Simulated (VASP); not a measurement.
# PIr2 (Fm-3m) in VASP: notebook

The runs below take PIr2 through single point, with PBEsol.

All numbers are computed with VASP 6.6.1; they aren't measurements. Logs are shortened: lines on timing, memory, paths and dates and some standing lists are left out, and cuts for length are marked.

## Step 1: The cell of the first run

Symmetry: Fm-3m, No. 225, cubic system. The conventional cell has a = 5.534 Å, b = 5.534 Å, c = 5.534 Å, α = 90.00°, β = 90.00°, γ = 90.00°. P (site symmetry m-3m) has 8 Ir at 2.40 Å within 3.2 Å. Within 3.2 Å of Ir (site symmetry -43m) lie 4 P at 2.40 Å and 6 Ir at 2.77 Å.

## Step 2: Single point, PBEsol

INCAR

```
  ALGO = Normal
  EDIFF = 1E-6
  ENCUT = 500
  GGA = PS
  GGA_COMPAT = False
  ISIF = 2
  ISMEAR = -1
  LASPH = True
  LCHARG = True
  LELF = True
  LREAL = False
  LVHAR = True
  LWAVE = False
  NBANDS = 26
  NELM = 120
  PREC = Accurate
  SIGMA = 0.15
```

KPOINTS

```
k-points
0
Gamma
  14 14 14
```

POSCAR

```
PIr2
1.0
    0.0000000000      2.7669053330      2.7669053330
    2.7669053330      0.0000000000      2.7669053330
    2.7669053330      2.7669053330      0.0000000000
P Ir
1 2
Direct
    0.0000000000      0.0000000000      0.0000000000
    0.2500000000      0.2500000000      0.2500000000
    0.7500000000      0.7500000000      0.7500000000
```

Potentials or basis: VASP PAW PBE potentials, release 64 (P, Ir_sv_GW).

Command:

```
$ cat potpaw_PBE.64/P/POTCAR potpaw_PBE.64/Ir_sv_GW/POTCAR > POTCAR
$ mpirun -np 1 vasp_std > vasp.out
```

OUTCAR:

```text
EDIFF = 1E-6
   ENCUT = 500
   GGA = PS
   ISIF = 2
   ISMEAR = -1
   LASPH = True
   LREAL = False
   NELM = 120
   PREC = Accurate

 ion  position               nearest neighbor table
   1  0.000  0.000  0.000-   3 2.40   3 2.40   3 2.40   2 2.40   2 2.40   2 2.40   3 2.40   2 2.40

   2  0.250  0.250  0.250-   1 2.40   1 2.40   1 2.40   1 2.40   3 2.77   3 2.77   3 2.77   3 2.77
                             3 2.77   3 2.77
   3  0.750  0.750  0.750-   1 2.40   1 2.40   1 2.40   1 2.40   2 2.77   2 2.77   2 2.77   2 2.77
                             2 2.77   2 2.77

  LATTYP: Found a face centered cubic cell.
 ALAT       =     5.5338106660

  Lattice vectors:

 A1 = (   0.0000000000,   2.7669053330,   2.7669053330)
 A2 = (   2.7669053330,   0.0000000000,   2.7669053330)
 A3 = (   2.7669053330,   2.7669053330,   0.0000000000)

Analysis of symmetry for initial positions (statically):
=====================================================================
 Subroutine PRICEL returns:
 Original cell was already a primitive cell.

 Routine SETGRP: Setting up the symmetry group for a
 face centered cubic supercell.

 Subroutine GETGRP returns: Found 48 space group operations
 (whereof 48 operations were pure point group operations)
 out of a pool of 48 trial point group operations.

The static configuration has the point symmetry O_h .

Analysis of symmetry for dynamics (positions and initial velocities):
=====================================================================
 Subroutine PRICEL returns:
 Original cell was already a primitive cell.

 Routine SETGRP: Setting up the symmetry group for a
 face centered cubic supercell.

 Subroutine GETGRP returns: Found 48 space group operations
 (whereof 48 operations were pure point group operations)
 out of a pool of 48 trial point group operations.

The dynamic configuration has the point symmetry O_h .

 Subroutine INISYM returns: Found 48 space group operations
 (whereof 48 operations are pure point group operations),
 and found     1 'primitive' translations

----------------------------------------------------------------------------------------

                                     Primitive cell

  volume of cell :      42.3656

  direct lattice vectors                    reciprocal lattice vectors
     0.000000000  2.766905333  2.766905333    -0.180707303  0.180707303  0.180707303
     2.766905333  0.000000000  2.766905333     0.180707303 -0.180707303  0.180707303
     2.766905333  2.766905333  0.000000000     0.180707303  0.180707303 -0.180707303

  length of vectors
     3.912995048  3.912995048  3.912995048     0.312994230  0.312994230  0.312994230

  position of ions in fractional coordinates (direct lattice)
     0.000000000  0.000000000  0.000000000
     0.250000000  0.250000000  0.250000000
     0.750000000  0.750000000  0.750000000

  ion indices of the primitive-cell ions
   primitive index   ion index
                 1           1
                 2           2
                 3           3

----------------------------------------------------------------------------------------

 KPOINTS: k-points

Automatic generation of k-mesh.
 Grid dimensions read from file:
 generate k-points for:   14   14   14

 Generating k-lattice:

  Cartesian coordinates                     Fractional coordinates (reciprocal lattice)
    -0.012907664  0.012907664  0.012907664     0.071428571  0.000000000  0.000000000
     0.012907664 -0.012907664  0.012907664     0.000000000  0.071428571  0.000000000
     0.012907664  0.012907664 -0.012907664     0.000000000  0.000000000  0.071428571

  Length of vectors
     0.022356731  0.022356731  0.022356731

  Shift w.r.t. Gamma in fractional coordinates (k-lattice)
     0.000000000  0.000000000  0.000000000

 Subroutine IBZKPT returns following result:
 ===========================================

 Found    104 irreducible k-points:

 Following reciprocal coordinates:
            Coordinates               Weight
  0.000000  0.000000  0.000000      1.000000
  0.071429  0.000000  0.000000      8.000000
  0.142857  0.000000  0.000000      8.000000
  0.214286  0.000000  0.000000      8.000000
  0.285714  0.000000  0.000000      8.000000
  0.357143  0.000000  0.000000      8.000000
[... 16 lines left out ...]
  0.214286  0.142857  0.000000     24.000000
  0.285714  0.142857  0.000000     24.000000
 [... further k-points ...]
   k-points           NKPTS =    104   k-points in BZ     NKDIM =    104   number of bands    NBANDS=     26
   number of dos      NEDOS =    301   number of ions     NIONS =      3
   total plane-waves  NPLWV =  27000
   dimension x,y,z NGX =    30 NGY =   30 NGZ =   30
   dimension x,y,z NGXF=    60 NGYF=   60 NGZF=   60
   ions per type =               1   2
   NGX,Y,Z   is equivalent  to a cutoff of  12.75, 12.75, 12.75 a.u.
   NGXF,Y,Z  is equivalent  to a cutoff of  25.49, 25.49, 25.49 a.u.
 SYSTEM =  unknown system
   PREC   = accura    normal or accurate (medium, high low for compatibility)
   ISTART =      0    job   : 0-new  1-cont  2-samecut
   ICHARG =      2    charge: 1-file 2-atom 10-const
   ISPIN  =      1    spin polarized calculation?
   LNONCOLLINEAR =      F non collinear calculations
   LSORBIT =      F    spin-orbit coupling
   LASPH  =      T    aspherical Exc in radial PAW
   ENCUT  =  500.0 eV  36.75 Ry    6.06 a.u.   7.13  7.13  7.13*2*pi/ulx,y,z
   NELM   =    120;   NELMIN=  2; NELMDL= -5     # of ELM steps
   EDIFF  = 0.1E-05   stopping-criterion for ELM
   LREAL  =      F    real-space projection
   EDIFFG = 0.1E-04   stopping-criterion for IOM
   NSW    =      0    number of steps for IOM
   IBRION =     -1    ionic relax: 0-MD 1-quasi-New 2-CG
   NFREE  =      0    steps in history (QN), initial steepest desc. (CG)
   ISIF   =      2    stress and relaxation
   ISYM   =      2    0-nonsym 1-usesym 2-fastsym
   POTIM  = 0.5000    time-step for ionic-motion
   TEBEG  =    0.0;   TEEND  =   0.0 temperature during run
   PSTRESS=    0.0 pullay stress
   NELECT =      39.0000    total number of electrons
   NUPDOWN=      -1.0000    fix difference up-down
   EMIN   =  10.00;   EMAX   =-10.00  energy-range for DOS
   EFERMI =   0.00;   METHOD = LEGACY
   ISMEAR =    -1;   SIGMA  =   0.15  broadening in eV -4-tet -1-fermi 0-gaus
   EFERMI_NEDOS =   21; number of points for ismear=-14 and -15
   IALGO  =     38    algorithm
   IMIX   =      4    mixing-type and parameters
     AMIX     =   0.40;   BMIX     =  1.00
     AMIX_MAG =   1.60;   BMIX_MAG =  1.00
  volume/ion in A,a.u.               =      14.12        95.30
  Fermi-wavevector in a.u.,A,eV,Ry     =   1.592546  3.009476 34.507147  2.536204
  Thomas-Fermi vector in A             =   2.690915
   LORBIT       =      0    0 simple, 1 ext, 2 COOP (PROOUT), +10 PAW based schemes
   GGA     = PS    functional components
   LHFCALC =     F    Hartree Fock is set to
   AEXX    =    0.0000 exact exchange contribution
   IVDW    =     0    specifies the selected vdW correction
   LEPSILON=     F    determine dielectric tensor
   LRPA    =     F    only Hartree local field effects (RPA)
 non-spin polarized calculation
  energy-cutoff  :      500.00
  volume of cell :       42.37
 maximum number of plane-waves:      1090
 NGX is ok and might be reduce to    30
   NGX = 15   NGY = 15   NGZ = 15

 number of electron      38.9999999 magnetization

 Free energy of the ion-electron system (eV)
  ---------------------------------------------------
  ext. energy  EPLUGINS =         0.00000000
  ---------------------------------------------------
  free energy    TOTEN  =       -27.89543454 eV

  energy without entropy =      -27.82253984  energy(sigma->0) =      -27.85898719

 E-fermi :  11.5642     XC(G=0): -13.4955

 val. band max:       11.5226172025   @ k =   0.5000   0.3571   0.1429
 cond. band min:      11.5854374054   @ k =   0.5000   0.2857   0.1429
 fundamental gap:      0.0628202029
 Fermi energy:        11.5641645484

 k-point     1 :       0.0000    0.0000    0.0000
  band No.  band energies     occupation
      1     -80.7964      2.00000
      2     -80.7456      2.00000
      3     -37.7933      2.00000
      4     -37.7933      2.00000
      5     -37.7933      2.00000
      6     -37.5081      2.00000
[... 18 lines left out ...]
     25      16.4919      0.00000
     26      16.4919      0.00000

 k-point     2 :       0.0714    0.0000    0.0000
  band No.  band energies     occupation
      1     -80.7957      2.00000
      2     -80.7463      2.00000
      3     -37.7903      2.00000
      4     -37.7899      2.00000
      5     -37.7899      2.00000
      6     -37.5126      2.00000
[... 18 lines left out ...]
     25      16.8867      0.00000
     26      16.8867      0.00000

 k-point     3 :       0.1429    0.0000    0.0000
  band No.  band energies     occupation
      1     -80.7943      2.00000
      2     -80.7478      2.00000
      3     -37.7802      2.00000
      4     -37.7797      2.00000
      5     -37.7797      2.00000
      6     -37.5262      2.00000
[... 18 lines left out ...]
     25      17.6473      0.00000
     26      17.6473      0.00000

 k-point     4 :       0.2143    0.0000    0.0000
  band No.  band energies     occupation
      1     -80.7911      2.00000
      2     -80.7510      2.00000
      3     -37.7672      2.00000
      4     -37.7633      2.00000
      5     -37.7633      2.00000
      6     -37.5459      2.00000
[... 18 lines left out ...]
     25      18.4351      0.00000
     26      18.4351      0.00000
[... 496 lines left out ...]
      1     -80.7935      2.00000
      2     -80.7481      2.00000
      3     -37.8000      2.00000
      4     -37.8000      2.00000
      5     -37.7273      2.00000
      6     -37.5801      2.00000
[... 18 lines left out ...]
     25      17.7640      0.00000
     26      17.7640      0.00000

 k-point    23 :       0.2143    0.1429    0.0000
  band No.  band energies     occupation
      1     -80.7914      2.00000
      2     -80.7504      2.00000
      3     -37.8005      2.00000
      4     -37.8001      2.00000
      5     -37.6971      2.00000
      6     -37.6150      2.00000
[... 18 lines left out ...]
     25      18.3266      0.00000
     26      18.3489      0.00000

 k-point    24 :       0.2857    0.1429    0.0000
  band No.  band energies     occupation
      1     -80.7882      2.00000
      2     -80.7536      2.00000
      3     -37.7945      2.00000
      4     -37.7932      2.00000
      5     -37.6637      2.00000
      6     -37.6515      2.00000
[... 18 lines left out ...]
     25      18.9233      0.00000
     26      18.9306      0.00000

 [... further k-points ...]

------------------------ aborting loop because EDIFF is reached ----------------------------------------

  FORCE on cell =-STRESS in cart. coord.  units (eV):
  Direction    XX          YY          ZZ          XY          YZ          ZX
  --------------------------------------------------------------------------------------
  -------------------------------------------------------------------------------------
  Total       -0.5500939     -0.5500939     -0.5500939      0.0000000      0.0000000      0.0000000
  in kB      -20.8034096    -20.8034096    -20.8034096      0.0000000      0.0000000      0.0000000
  external PRESSURE =     -20.8034096 kB  Pullay stress =       0.0000000 kB

 VOLUME and BASIS-vectors are now :
 -----------------------------------------------------------------------------
  energy-cutoff  :      500.00
  volume of cell :       42.37
      direct lattice vectors                 reciprocal lattice vectors
     0.000000000  2.766905333  2.766905333    -0.180707303  0.180707303  0.180707303
     2.766905333  0.000000000  2.766905333     0.180707303 -0.180707303  0.180707303
     2.766905333  2.766905333  0.000000000     0.180707303  0.180707303 -0.180707303

 POSITION                                       TOTAL-FORCE (eV/Angst)
 -----------------------------------------------------------------------------------
      0.00000      0.00000      0.00000         0.000000     -0.000000     -0.000000
      1.38345      1.38345      1.38345        -0.000000     -0.000000     -0.000000
      4.15036      4.15036      4.15036         0.000000      0.000000      0.000000
 -----------------------------------------------------------------------------------
    total drift:                               -0.000000      0.000000      0.000000

  FREE ENERGIE OF THE ION-ELECTRON SYSTEM (eV)
  ---------------------------------------------------
  free  energy   TOTEN  =       -27.8954345421 eV

  energy  without entropy=      -27.8225398358  energy(sigma->0) =      -27.85898719
```

It took 60 s on 1 thread of Intel Xeon 6975P-C (Granite Rapids), shared host; peak memory 0.24 GiB.

Results:

* Free energy: -27.8954 eV
* Pressure: -2.1 GPa
* Band gap on the k mesh: zero (an odd number of electrons rules out a gap without spin polarisation)

Caveat: the PAW data sets were made with another functional, which shifts forces and pressure a little; spin-orbit coupling is left out, which moves the levels of the heavy elements.

## Step 3: Single point, PBEsol

INCAR

```
SYSTEM = PIr2
ALGO     = Normal         ! electronic algorithm
EDIFF    = 1E-6           ! SCF threshold, eV
ENCUT    = 500            ! plane-wave cutoff, eV
GGA      = PS             ! functional
GGA_COMPAT= .FALSE.      
ISIF     = 2              ! what is computed and relaxed
ISMEAR   = 0              ! smearing method
LASPH    = .TRUE.         ! aspherical terms in the spheres
LCHARG   = .TRUE.         ! write CHGCAR
LELF     = .TRUE.         ! ELF
LREAL    = .FALSE.        ! projectors in reciprocal space
LVHAR    = .TRUE.       
LWAVE    = .FALSE.        ! write WAVECAR
NBANDS   = 26             ! bands
NELM     = 120            ! most SCF steps
PREC     = Accurate       ! precision mode
SIGMA    = 0.1            ! smearing width, eV
```

KPOINTS

```
k-points
0
G
  14 14 14
  0 0 0
```

POSCAR

```
PIr2
1.0
    0.0000000000      2.7663420375      2.7663420375
    2.7663420375      0.0000000000      2.7663420375
    2.7663420375      2.7663420375      0.0000000000
P Ir
1 2
Direct
    0.0000000000      0.0000000000      0.0000000000
    0.2500000000      0.2500000000      0.2500000000
    0.7500000000      0.7500000000      0.7500000000
```

Potentials or basis: VASP PAW PBE potentials, release 64 (P, Ir_sv_GW).

Command:

```
$ cat potpaw_PBE.64/P/POTCAR potpaw_PBE.64/Ir_sv_GW/POTCAR > POTCAR
$ mpirun -np 1 vasp_std > vasp.out
```

Run time: 1.8 min. Hardware: 1 thread of Intel Xeon Platinum 8259CL at 2.50GHz (Skylake/Cascade Lake), shared host; peak memory 0.24 GiB.

It converged, with:

```
Free energy            : -27.8640 eV
Pressure               : -2.1 GPa
Band gap on the k mesh : zero (an odd number of electrons rules out a gap without spin polarisation)
```

Levels at points of the mesh, in eV from the Fermi level:
```tsv
k point	band 18	band 19	band 20	band 21	band 22	band 23
(0.00, 0.00, 0.00)	0.39	1.63	1.63	4.44	4.44	4.44
(0.50, 0.00, 0.00)	-2.63	-2.63	-2.52	3.78	4.44	4.44
(0.50, 0.50, 0.00)	-0.88	-0.88	-0.06	1.48	1.73	5.45
```

Caveat: the PAW data sets were made with another functional, which shifts forces and pressure a little; spin-orbit coupling is left out, which moves the levels of the heavy elements.

## Step 4: Single point, PBEsol (12.42 Å³/atom)

This run uses another cell than the first one, of 12.42 Å³/atom.

INCAR

```
SYSTEM = PIr2
  PREC = Accurate
  ENCUT = 520
  EDIFF = 1E-7
  ISMEAR = 0
  SIGMA = 0.1
  LREAL = .FALSE.
  LASPH = .TRUE.
  NELM = 60
  ALGO = Normal
  ISIF = 2
  LWAVE = .FALSE.
  LCHARG = .FALSE.
  GGA = PS
  NBANDS = 18
```

KPOINTS

```
Automatic mesh
0
G
  14 14 14
  0 0 0
```

POSCAR

```
PIr2
1.0
    0.0000000000      2.6509412340      2.6509412340
    2.6509412340      0.0000000000      2.6509412340
    2.6509412340      2.6509412340      0.0000000000
P Ir
1 2
Direct
    0.0000000000      0.0000000000      0.0000000000
    0.2500000000      0.2500000000      0.2500000000
    0.7500000000      0.7500000000      0.7500000000
```

Potentials or basis: VASP PAW PBE potentials, release 64 (P, Ir).

Command:

```
$ cat potpaw_PBE.64/P/POTCAR potpaw_PBE.64/Ir/POTCAR > POTCAR
$ mpirun -np 1 vasp_std > vasp.out
```

It took 97 s on 1 thread of Intel Xeon Platinum 8259CL at 2.50GHz (Skylake/Cascade Lake), shared host; peak memory 0.2 GiB.

It converged, with:

```
Free energy            : -25.9111 eV
Pressure               : 55.8 GPa
Band gap on the k mesh : zero (an odd number of electrons rules out a gap without spin polarisation)
```

Levels at points of the mesh, in eV from the Fermi level:
| k point | band 10 | band 11 | band 12 | band 13 | band 14 | band 15 |
| --- | --- | --- | --- | --- | --- | --- |
| (0.00, 0.00, 0.00) | 0.68 | 2.09 | 2.09 | 5.11 | 5.11 | 5.11 |
| (0.50, 0.00, 0.00) | -3.17 | -3.17 | -3.01 | 4.95 | 5.30 | 5.30 |
| (0.50, 0.50, 0.00) | -1.17 | -1.17 | 0.00 | 1.90 | 2.20 | 6.43 |

Caveat: the cell stands under pressure; the PAW data sets were made with another functional, which shifts forces and pressure a little; spin-orbit coupling is left out, which moves the levels of the heavy elements.

(Part 1 of 2 ends here.)
